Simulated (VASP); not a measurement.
# NbRh (P4/mmm) in VASP: notebook, part 2 of 2

VASP 6.6.1. The steps go on from the part before.

## (5) Relaxation of the atoms, r2SCAN

This run uses another cell than the first one, of 15.64 Å³/atom.

File POSCAR:

```
NbRh
1.0
    2.8481465900      0.0000000000      0.0000000000
    0.0000000000      2.8481465900      0.0000000000
    0.0000000000      0.0000000000      3.8550855400
Nb Rh
1 1
Direct
    0.0000000000      0.0000000000      0.0000000000
    0.5000000000      0.5000000000      0.5000000000
```

File INCAR.step1:

```
ALGO = Normal ; EDIFF = 1E-4
ENCUT = 520 ; GGA = PE
ISMEAR = -1 ; LASPH = T
LCHARG = F ; LREAL = F
LWAVE = T ; NELM = 60
PREC = Accurate ; SIGMA = 0.1
```

File INCAR.step2:

```
ALGO = Normal ; EDIFF = 1E-7
EDIFFG = -0.01 ; ENCUT = 520
IBRION = 2 ; ISIF = 2
ISMEAR = -1 ; ISTART = 1
LASPH = T ; LCHARG = F
LMIXTAU = T ; LREAL = F
LWAVE = F ; METAGGA = R2SCAN
NELM = 60 ; NSW = 50
PREC = Accurate ; SIGMA = 0.1
```

File KPOINTS:

```
k-points
0
Gamma
  12 12 9
```

Potentials or basis: VASP PAW PBE potentials, release 64 (Nb_sv, Rh_pv).

Run with:

```sh
$ cat potpaw_PBE.64/Nb_sv/POTCAR potpaw_PBE.64/Rh_pv/POTCAR > POTCAR
$ cp INCAR.step1 INCAR
$ mpirun -np 1 vasp_std > vasp.out
$ cp INCAR.step2 INCAR
$ mpirun -np 1 vasp_std > vasp.out
```

OUTCAR:

```text
EDIFF = 1E-7
   EDIFFG = -0.01
   ENCUT = 520
   IBRION = 2
   ISIF = 2
   ISMEAR = -1
   ISTART = 1
   LASPH = T
   LREAL = F
   METAGGA = R2SCAN
   NELM = 60
   NSW = 50
   PREC = Accurate

 ion  position               nearest neighbor table
   1  0.000  0.000  0.000-   2 2.79   2 2.79   2 2.79   2 2.79   2 2.79   2 2.79   2 2.79   2 2.79

   2  0.500  0.500  0.500-   1 2.79   1 2.79   1 2.79   1 2.79   1 2.79   1 2.79   1 2.79   1 2.79

  LATTYP: Found a simple tetragonal cell.
 ALAT       =     2.8481465900
 C/A-ratio  =     1.3535418274

  Lattice vectors:

 A1 = (   2.8481465900,   0.0000000000,   0.0000000000)
 A2 = (   0.0000000000,   2.8481465900,   0.0000000000)
 A3 = (   0.0000000000,   0.0000000000,   3.8550855400)

Analysis of symmetry for initial positions (statically):
=====================================================================
 Subroutine PRICEL returns:
 Original cell was already a primitive cell.

 Routine SETGRP: Setting up the symmetry group for a
 simple tetragonal supercell.

 Subroutine GETGRP returns: Found 16 space group operations
 (whereof 16 operations were pure point group operations)
 out of a pool of 16 trial point group operations.

[... 164 lines left out ...]

 val. band max:       11.8038783749   @ k =   0.4167   0.0833   0.3333
 cond. band min:      11.8527841828   @ k =   0.3333   0.1667   0.1111
 fundamental gap:      0.0489058079
 Fermi energy:        11.8175496628

 k-point     1 :       0.0000    0.0000    0.0000
  band No.  band energies     occupation
      1     -44.9745      2.00000
      2     -36.1008      2.00000
      3     -35.8775      2.00000
      4     -35.8775      2.00000
      5     -20.3225      2.00000
      6     -19.7658      2.00000
[... 481 lines left out ...]
      5     -20.6210      2.00000
      6     -20.4201      2.00000
[... 10 lines left out ...]
     17      15.3611      0.00000
     18      15.4349      0.00000

 [... further k-points ...]

------------------------ aborting loop because EDIFF is reached ----------------------------------------

  FORCE on cell =-STRESS in cart. coord.  units (eV):
  Direction    XX          YY          ZZ          XY          YZ          ZX
  --------------------------------------------------------------------------------------
  -------------------------------------------------------------------------------------
  Total        0.0893332      0.0893332     -0.0112235      0.0000000      0.0000000      0.0000000
  in kB        4.5768285      4.5768285     -0.5750173      0.0000000      0.0000000      0.0000000
  external PRESSURE =       2.8595466 kB  Pullay stress =       0.0000000 kB

 VOLUME and BASIS-vectors are now :
 -----------------------------------------------------------------------------
  energy-cutoff  :      520.00
  volume of cell :       31.27
      direct lattice vectors                 reciprocal lattice vectors
     2.848146590  0.000000000  0.000000000     0.351105524  0.000000000  0.000000000
     0.000000000  2.848146590  0.000000000     0.000000000  0.351105524  0.000000000
     0.000000000  0.000000000  3.855085540     0.000000000  0.000000000  0.259397616

 POSITION                                       TOTAL-FORCE (eV/Angst)
 -----------------------------------------------------------------------------------
      0.00000      0.00000      0.00000         0.000000      0.000000      0.000000
      1.42407      1.42407      1.92754         0.000000      0.000000      0.000000
 -----------------------------------------------------------------------------------
    total drift:                                0.000000      0.000000     -0.000000

  FREE ENERGIE OF THE ION-ELECTRON SYSTEM (eV)
  ---------------------------------------------------
  free  energy   TOTEN  =       -49.9188388572 eV

  energy  without entropy=      -49.8663838284  energy(sigma->0) =      -49.89261134

 reached required accuracy - stopping structural energy minimisation
```

OUTCAR.step1:

```text
EDIFF = 1E-4
   ENCUT = 520
   GGA = PE
   ISMEAR = -1
   LASPH = T
   LREAL = F
[... 725 lines left out ...]
 -----------------------------------------------------------------------------------
      0.00000      0.00000      0.00000         0.000000      0.000000      0.000000
      1.42407      1.42407      1.92754         0.000000      0.000000      0.000000
 -----------------------------------------------------------------------------------
    total drift:                                0.000000      0.000000     -0.000000

  FREE ENERGIE OF THE ION-ELECTRON SYSTEM (eV)
  ---------------------------------------------------
  free  energy   TOTEN  =       -18.3467084500 eV

  energy  without entropy=      -18.2903683129  energy(sigma->0) =      -18.31853838
```

Wall time 8 min (1 thread of Oxide Virtual Turin-like, shared host); peak memory 0.19 GiB.

What came out:

```
Free energy             : -49.9188 eV
Pressure after relaxing : 0.3 GPa
Band gap on the k mesh  : zero (bands 14 and 15 overlap by 4.84 eV)
```

Final structure:
```yaml
crystal:
  lattice:
    - [2.84815, 0.00000, 0.00000]
    - [0.00000, 2.84815, 0.00000]
    - [0.00000, 0.00000, 3.85509]
  atoms:
    - { symbol: Nb, position: [0.00000, 0.00000, 0.00000] }
    - { symbol: Rh, position: [0.50000, 0.50000, 0.50000] }
```

Levels at points of the mesh, in eV from the Fermi level:
| k point | band 10 | band 11 | band 12 | band 13 | band 14 | band 15 | band 16 | band 17 | band 18 |
| --- | --- | --- | --- | --- | --- | --- | --- | --- | --- |
| (0.00, 0.00, 0.00) | -5.15 | -2.33 | -2.33 | -1.06 | -0.74 | 1.20 | 4.22 | 4.22 | 4.40 |
| (0.50, 0.00, 0.00) | -3.26 | -3.08 | -1.92 | -1.70 | -1.43 | -1.38 | 1.43 | 2.69 | 2.93 |
| (0.50, 0.50, 0.00) | -5.10 | -5.10 | 0.62 | 1.45 | 3.46 | 3.46 | 3.67 | 3.67 | 3.99 |

Caveat: the relaxation stopped at its first step, so nothing moved; the PAW data sets were made with another functional, which shifts forces and pressure a little.

## (6) The runs side by side

```tsv
task	cell	gap on the mesh (eV)	pressure (GPa)
single point	a = 2.867, b = 2.867, c = 3.881 Å, 2 atoms	none	-4.2
single point	a = 2.886, b = 2.886, c = 3.906 Å, 2 atoms	none	-8.3
single point	a = 2.904, b = 2.904, c = 3.931 Å, 2 atoms	none	-11.9
relaxation of the atoms	atoms relaxed from a = 2.848, b = 2.848, c = 3.855 Å, 2 atoms	none	0.3
```

Alike in all rows: level r2SCAN; potentials or basis VASP PAW PBE potentials, release 64 (Nb_sv, Rh_pv); no spin polarisation; k mesh 12 × 12 × 9; cutoff (eV) 520; smearing fermi-dirac 0.1 eV.

Caveats: the PAW data sets were made with another functional, which shifts forces and pressure a little; the cell stands under tension (at least some runs); the relaxation stopped at its first step, so nothing moved (at least some runs).

Absolute energies hang on the potentials; compare differences alone.
